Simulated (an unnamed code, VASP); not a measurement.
**HfS2 in two plane-wave programs**

Aim: how closely do two programs agree when they are given the same cell, functional and k mesh? Other levels of theory on this material are compared in a session of their own.

Method: plane waves, with VASP 6.6.1 beside it; single point at PBEsol, in the unnamed code.

## (1) The structure

The cell holds 6 atoms: 4 S and 2 Hf. Its edges and angles: a = 3.640 Å, b = 3.640 Å, c = 23.914 Å, α = 90.0°, β = 90.0°, γ = 120.0°. It derives from HfS2. As first built, before any earlier steps moved the atoms (in the runner's words): kind sheets cut from a layered crystal; sheets 2. Vacuum lies along c.

## (2) the unnamed code: single point, PBEsol

The unnamed code runs on its default PAW (the set named soft_2) files.

A single point gives forces, pressure and levels at one fixed geometry, so differences don't come from the geometry; what else differs is listed under the comparison.

input.yaml

```yaml
crystal:
  lattice:
    - [3.63966418, 0.0, 0.0]
    - [-1.81983209, 3.152041641, 0.0]
    - [0.0, 0.0, 23.9143686843]
  atoms:
    - { symbol: S, position: [0.333333333, 0.666666667, 0.686381016] }
    - { symbol: S, position: [0.666666667, 0.333333333, 0.566837563] }
    - { symbol: S, position: [0.333333333, 0.666666667, 0.433162437] }
    - { symbol: S, position: [0.666666667, 0.333333333, 0.313618984] }
    - { symbol: Hf, position: [0.0, 0.0, 0.62660929] }
    - { symbol: Hf, position: [0.0, 0.0, 0.37339071] }
hamiltonian:
  xc: pbesol
  pseudopotentials: { kind: paw }
kpoints:
  mp_grid: { grid: [9, 9, 1] }
scf:
  occupations: { method: gaussian, width: 0.05 }
  n_extra_bands: 5
efield:
  axis: 3
  dipole_correction: true
  ramp_width: 0.04
output:
  forces: true
  eigenvalues: true
  write_density: true
  write_potential: true
  elf: true
  volumetric_format: npy
```

The run is started by

```bash
$ dft run input.yaml --threads 4 --pin off --max-ram 9216MiB --backend cpu --events-out ev --progress --plain --runs-dir out
```

Numbers of over 12 decimals in the logs are rounded to 6 here.

The log of the run:

```text
scf.n_extra_bands = 5 over 38 filled bands (N_el = 76.0): the run solves 43 bands
Engine: dft, aarch64-unknown-linux-gnu
Pseudopotentials: kind: paw
Pseudopotential: S, paw, valence charge 6, recommended cutoff 420 eV (normal), S.paw
Pseudopotential: Hf, paw, valence charge 26, recommended cutoff 420 eV (normal), Hf.paw
Functional definition: PBEsol
  exchange = pbesol_x
  correlation = pbesol_c
Crystal: 6 atoms, lattice volume = 274.355 Å³
Basis set: ecut = 420 eV, 5275 PW (Γ), exchange–correlation on 50×50×320 points (8 copies of the dense FFT grid, shifted against one another)
Bands: 43, of which v1, the nominal top of the filled ones, is band 38 counted from 1 (37 counted from 0)
Symmetry: 6 space group operations
k-points: 12 of 81 (time reversal used)
Non-local potential: S, projectors of the file, l = 0: 2, l = 1: 2, l = 2: 2
Non-local potential: Hf, projectors of the file, l = 0: 3, l = 1: 2, l = 2: 2, l = 3: 3
PAW form: soft (Blöchl's): semilocal exchange-correlation on the pseudo side does not see the compensation charge
PAW frozen core: S, regenerated for the run's functional, and the local potential with it (the file was generated under x = pbe(κ = 0.804, μ = 0.219515), c = pbe(β = 0.066725))
PAW frozen core: Hf, regenerated for the run's functional, and the local potential with it (the file was generated under x = pbe(κ = 0.804, μ = 0.219515), c = pbe(β = 0.066725))
PAW one-centre angular grid: S, 110 points (default); XC on 64 Gauss nodes
PAW one-centre angular grid: Hf, 590 points (default); XC on 64 Gauss nodes
Initial density: superposition of atomic densities (neutral atoms: chi_scale 0, normalization atom), corrected by the library's trained network
Initial wavefunctions: pseudopotential atomic-orbital guess
Functional: x = pbesol(κ = 0.804, μ = 0.123457), c = pbesol(β = 0.046)
SCF iter   1: F=—  HF=-34745.106892 eV  |F-HF|=—  |Δ(HF+E_count)|=         —  Δρ=3.99e-3  dr2=8.96e-2  ethr=1.77e-3  p=0.000 e·Å  D=2.88e-15 V/Å  ΔV_dip=-0.00 eV  dr2_dipole=1.34e-8  V_vac-E_F(+/−)=5.77/5.77 eV  ⟨swp⟩=7.8  Hψ=2134  notcnv=0
efield: sawtooth ramp at fractional position 0.9800 (placed from the atoms, in the widest stretch of the axis that holds none; the zero of the levels goes with the place), width 0.0400; the density the first Hamiltonian is built on has a dipole p = 0.000 e·Å; the dipole correction subtracts the counter field D = 2.88e-15 V/Å, which shifts the + side's vacuum level by -0.00 eV against the − side's; the planar-averaged density in the ramp window peaks in size at 4.2e-5 e/Å³
preconditioner: auto → Resta (q_TF=auto, 2.203 Å⁻¹)  ε∞=3.6  [insulator: Δε(μ)=1.103 eV  Ē_g=10.842 eV  σ=0.050 eV  W_gap=1.00  n_scr=58 (ndim 8)  ℏωp=17.4 eV  f_vac=0.510  D(μ)=0.00/eV (n_scr^D=0)  ε∞_Penn≈3.6  vacuum switching on, ρ_ref=8.5e-3 e/Å³]
SCF iter   2: F=—  HF=-34745.089669 eV  |F-HF|=—  |Δ(HF+E_count)|=   1.72e-2  Δρ=9.91e-4  dr2=2.90e-3  ethr=1.18e-4  p=-0.000 e·Å  D=-2.02e-5 V/Å  ΔV_dip=0.00 eV  dr2_dipole=5.81e-9  V_vac-E_F(+/−)=5.77/5.77 eV  ⟨swp⟩=2.5  Hψ=889  notcnv=0  defer=12
SCF iter   3: F=—  HF=-34745.090055 eV  |F-HF|=—  |Δ(HF+E_count)|=   3.86e-4  Δρ=5.70e-4  dr2=7.69e-4  ethr=3.82e-6  p=-0.000 e·Å  D=-7.06e-6 V/Å  ΔV_dip=0.00 eV  dr2_dipole=4.74e-12  V_vac-E_F(+/−)=5.76/5.76 eV  ⟨swp⟩=2.0  Hψ=910  notcnv=0  defer=12
SCF iter   4: F=—  HF=-34745.090336 eV  |F-HF|=—  |Δ(HF+E_count)|=   2.82e-4  Δρ=2.38e-4  dr2=2.35e-4  ethr=1.01e-6  p=-0.000 e·Å  D=-7.13e-6 V/Å  ΔV_dip=0.00 eV  dr2_dipole=8.09e-10  V_vac-E_F(+/−)=5.77/5.77 eV  ⟨swp⟩=2.0  Hψ=856  notcnv=0  defer=12
SCF iter   5: F=—  HF=-34745.090400 eV  |F-HF|=—  |Δ(HF+E_count)|=   6.34e-5  Δρ=5.46e-5  dr2=1.89e-5  ethr=3.09e-7  p=-0.000 e·Å  D=-7.72e-7 V/Å  ΔV_dip=0.00 eV  dr2_dipole=4.93e-11  V_vac-E_F(+/−)=5.77/5.77 eV  ⟨swp⟩=3.0  Hψ=958  notcnv=0  defer=12
SCF iter   6: F=—  HF=-34745.090479 eV  |F-HF|=—  |Δ(HF+E_count)|=   7.92e-5  Δρ=2.90e-5  dr2=4.22e-6  ethr=2.48e-8  p=-0.000 e·Å  D=-1.47e-6 V/Å  ΔV_dip=0.00 eV  dr2_dipole=2.24e-11  V_vac-E_F(+/−)=5.77/5.77 eV  ⟨swp⟩=3.0  Hψ=993  notcnv=0  defer=12
SCF iter   7: F=—  HF=-34745.090482 eV  |F-HF|=—  |Δ(HF+E_count)|=   2.74e-6  Δρ=1.14e-5  dr2=4.59e-7  ethr=5.55e-9  p=-0.000 e·Å  D=-5.44e-7 V/Å  ΔV_dip=0.00 eV  dr2_dipole=3.47e-13  V_vac-E_F(+/−)=5.77/5.77 eV  ⟨swp⟩=2.0  Hψ=854  notcnv=0  defer=12
SCF iter   8: F=-34745.090483 eV  HF=-34745.090483 eV  |F-HF|=4.69e-8  |Δ(HF+E_count)|=   9.89e-7  Δρ=2.32e-6  dr2=2.96e-8  ethr=1.32e-10  p=-0.000 e·Å  D=-2.84e-7 V/Å  ΔV_dip=0.00 eV  dr2_dipole=1.05e-12  V_vac-E_F(+/−)=5.77/5.77 eV  ⟨swp⟩=17.1  Hψ=4661  notcnv=0
SCF 1 converged in 8 iterations: F = -34745.090483 eV  dr2 = 2.96e-8
  greatest PAW one-centre occupation: 0.998 electrons in one spin orbital (limit 2), on the Hf atom at site 5 (counted from 0), in its partial waves of l = 3
SCF converged after 8 iterations
Free energy (F): -34745.090483 eV
Harris-Foulkes:  -34745.090483 eV  (|F-HF|=4.69e-8)
Internal energy: -34745.090483 eV  (E = F + TS)
E sigma→0 (E₀):  -34745.090483 eV
Fermi energy:    1.662042 eV
Dipole field:    D = 0.000001 V/Å  (p = 0.000001 e·Å, saw-weighted, corrected)
Work function:   Φ+ = 5.7725 eV   Φ− = 5.7725 eV
Levels:          The Fermi level and band energies are counted from a zero that moves with the ramp; work functions are not
--- Per-component energies (eV) ---
  E_band       = -1015.164166
  E_kinetic    = 1267.413206
  E_local      = -69580.573459  (includes V_loc(G=0)·N_el)
  E_nonlocal   = -2361.901028
  E_hartree    = 33857.551016
  E_xc         = -978.349766
  E_vxc        = -879.283054  (∫ρ·V_xc dr)
  E_paw        = -15949.360767  (= ΣΔE_a)
  E_vpaw       = 2824.076516  (= ΣTr[D̂ρ^β])
  E_aug_tail   = 0.000003  (compensation charges beyond the density's cutoff)
  E_efield     = 0.000000  (sawtooth field / dipole correction)
  E_vefield    = 0.000000  (∫n·V_field dr)
  E_ewald      = 18997.380331
  E_core_change = 2.749980  (= ΣΔE_core)
  E_smearing   = -0.000000  (= −TS)
  E_closure    = 0.000000  (closes the sum)
  Σ components = -34745.090483   (vs F -34745.090483, Δ=0.00e0)
--- Forces (eV/Å), atoms counted from 1 ---
  atom   1  S      0.00000000    -0.00000000    -0.03870383
  atom   2  S      0.00000000     0.00000000     0.01440680
  atom   3  S      0.00000000    -0.00000000    -0.01440578
  atom   4  S      0.00000000     0.00000000     0.03870095
  atom   5  Hf     0.00000000     0.00000000     0.00545155
  atom   6  Hf    -0.00000000    -0.00000000    -0.00545000
  max |Σ_I F_I| component: 2.97e-7 eV/Å
--- Band table (eV; the first three rows and the last of 12) ---
  k-point 0: bands = [... 34 lower, 1.0157, 1.0157, 1.0608, 1.0608, 3.0234, 3.0234, 3.0387, 3.0387, ... 1 higher]
  k-point 1: bands = [... 34 lower, 0.2810, 0.6738, 0.7314, 0.7944, 3.0313, 3.0534, 3.4505, 3.4635, ... 1 higher]
  k-point 2: bands = [... 34 lower, 0.1731, 0.2405, 0.4683, 0.7718, 2.7361, 2.7756, 4.1638, 4.1820, ... 1 higher]
  k-point 11: bands = [... 34 lower, -0.8418, -0.7319, -0.7319, -0.6356, 3.6825, 3.7674, 4.5676, 4.5676, ... 1 higher]
```

Wall time 4.1 s (4 threads of Arm Neoverse V2, shared host); peak memory 0.62 GiB; 15 s of CPU time.

## (3) VASP: single point, PBEsol

The same cell, functional, mesh and smearing now go to VASP, with its own data sets and cutoff.

Lines of VASP's logs that name or quote its potential files are left out.

INCAR

```
SYSTEM = HfS2
PREC = Normal
ENCUT = 350
EDIFF = 1E-06
NELM = 120
ISMEAR = 0
SIGMA = 0.05
LREAL = .FALSE.
ALGO = Normal
GGA = PS
NBANDS = 22
LORBIT = 11
LWAVE = .FALSE.
LCHARG = .FALSE.
KPAR = 4
IDIPOL = 3
LDIPOL = .TRUE.
DIPOL = 0.5 0.5 0.5
LVHAR = .TRUE.
LVACPOTAV = .TRUE.
```

POSCAR

```
HfS2
1.0
    3.6396641800      0.0000000000      0.0000000000
   -1.8198320900      3.1520416410      0.0000000000
    0.0000000000      0.0000000000     23.9143686843
S Hf
4 2
Direct
    0.3333333330      0.6666666670      0.6863810160
    0.6666666670      0.3333333330      0.5668375630
    0.3333333330      0.6666666670      0.4331624370
    0.6666666670      0.3333333330      0.3136189840
    0.0000000000      0.0000000000      0.6266092900
    0.0000000000      0.0000000000      0.3733907100
```

KPOINTS

```
Automatic mesh
0
Gamma
9 9 1
0 0 0
```

Potentials, in the order of the species: S and Hf (PBE family, release 64).

The run is started by

```bash
$ mpirun -np 4 vasp_std
```

The log of the run:

```text
[banner, memory and clock lines left out]
running    4 mpi-ranks, on    1 nodes
 distrk:  each k-point on    1 cores,    4 groups
 distr:  one band on    1 cores,    1 groups

 POSCAR found type information on POSCAR S Hf
 POSCAR found :  2 types and       6 ions
|                                                                             |
|               ----> ADVICE to this user running VASP <----                  |
|                                                                             |
|     You enforced a specific xc type in the INCAR file but a different       |
|     [... a line on the potential file left out ...]
|     I HOPE YOU KNOW WHAT YOU ARE DOING!                                     |
|                                                                             |

 LDA part: xc-table for (Slater+PW92), standard interpolation
 POSCAR, INCAR and KPOINTS ok, starting setup
 FFT: planning ... GRIDC
 FFT: planning ... GRID_SOFT
 FFT: planning ... GRID
 WAVECAR not read
 entering main loop
       N       E                     dE             d eps       ncg     rms          rms(c)
DAV:   1     0.178901011571E+03    0.17890E+03   -0.94709E+03   528   0.820E+02
DAV:   2    -0.274814287997E+02   -0.20638E+03   -0.19796E+03   816   0.186E+02
DAV:   3    -0.509119881518E+02   -0.23431E+02   -0.23159E+02   672   0.725E+01
DAV:   4    -0.516465495523E+02   -0.73456E+00   -0.73090E+00   706   0.151E+01
DAV:   5    -0.516744016065E+02   -0.27852E-01   -0.27835E-01   686   0.279E+00    0.215E+01
DAV:   6    -0.485093996241E+02    0.31650E+01   -0.82955E+00   624   0.109E+01    0.124E+01
DAV:   7    -0.481432680999E+02    0.36613E+00   -0.16508E+00   744   0.581E+00    0.205E+00
DAV:   8    -0.481271054964E+02    0.16163E-01   -0.13951E-01   630   0.189E+00    0.127E+00
DAV:   9    -0.481242054738E+02    0.29000E-02   -0.55096E-03   708   0.426E-01    0.806E-01
DAV:  10    -0.481219436998E+02    0.22618E-02   -0.28342E-03   650   0.292E-01    0.266E-01
DAV:  11    -0.481215597043E+02    0.38400E-03   -0.12270E-03   668   0.160E-01    0.734E-02
DAV:  12    -0.481215236940E+02    0.36010E-04   -0.63024E-05   696   0.421E-02    0.541E-02
DAV:  13    -0.481214709193E+02    0.52775E-04   -0.31322E-04   652   0.694E-02    0.153E-02
DAV:  14    -0.481215056723E+02   -0.34753E-04   -0.17846E-05   696   0.216E-02    0.176E-02
DAV:  15    -0.481215762249E+02   -0.70553E-04   -0.90408E-06   622   0.131E-02    0.117E-02
DAV:  16    -0.481216718361E+02   -0.95611E-04   -0.18123E-05   594   0.161E-02    0.106E-02
DAV:  17    -0.481217136714E+02   -0.41835E-04   -0.71030E-06   592   0.909E-03    0.325E-03
DAV:  18    -0.481217383749E+02   -0.24703E-04   -0.43341E-06   538   0.904E-03    0.917E-03
DAV:  19    -0.481217450246E+02   -0.66497E-05   -0.40959E-07   336   0.363E-03    0.754E-03
DAV:  20    -0.481217673759E+02   -0.22351E-04   -0.11769E-06   386   0.505E-03    0.392E-03
DAV:  21    -0.481217913824E+02   -0.24006E-04   -0.12070E-06   456   0.365E-03    0.350E-03
DAV:  22    -0.481217964141E+02   -0.50318E-05   -0.16557E-07   348   0.150E-03    0.307E-03
DAV:  23    -0.481218007301E+02   -0.43160E-05   -0.30839E-07   372   0.207E-03    0.882E-04
DAV:  24    -0.481218016720E+02   -0.94193E-06   -0.64482E-08   306   0.117E-03
|                                                                             |
|           W    W    AA    RRRRR   N    N  II  N    N   GGGG   !!!           |
|           W    W   A  A   R    R  NN   N  II  NN   N  G    G  !!!           |
|           W    W  A    A  R    R  N N  N  II  N N  N  G       !!!           |
|           W WW W  AAAAAA  RRRRR   N  N N  II  N  N N  G  GGG   !            |
|           WW  WW  A    A  R   R   N   NN  II  N   NN  G    G                |
|           W    W  A    A  R    R  N    N  II  N    N   GGGG   !!!           |
|                                                                             |
|     Did not find any points to average over, which means that no vacuum     |
|     field-free region was found. Please increase the size of  your cell     |
|     in the dimension of the dipole correction to obtain accurate            |
|     workfunction values.                                                    |
|                                                                             |

   1 F= -.48121802E+02 E0= -.48121802E+02  d E =-.129296E-10
```

(Continued in part 2 of 2.)

[Lines on the potential files, build, host, timing and source positions are cut from VASP's logs without a mark.]

[Logs are printed without paths, hosts, clocks, repeated set-up lines and the standing remarks that a program may print on its own settings, such as how far it seeks lower states.]

[Hosts, paths, dates, database ids (printed as entryN), source tags and the programs' standing remarks are cut or masked in the printed files.]
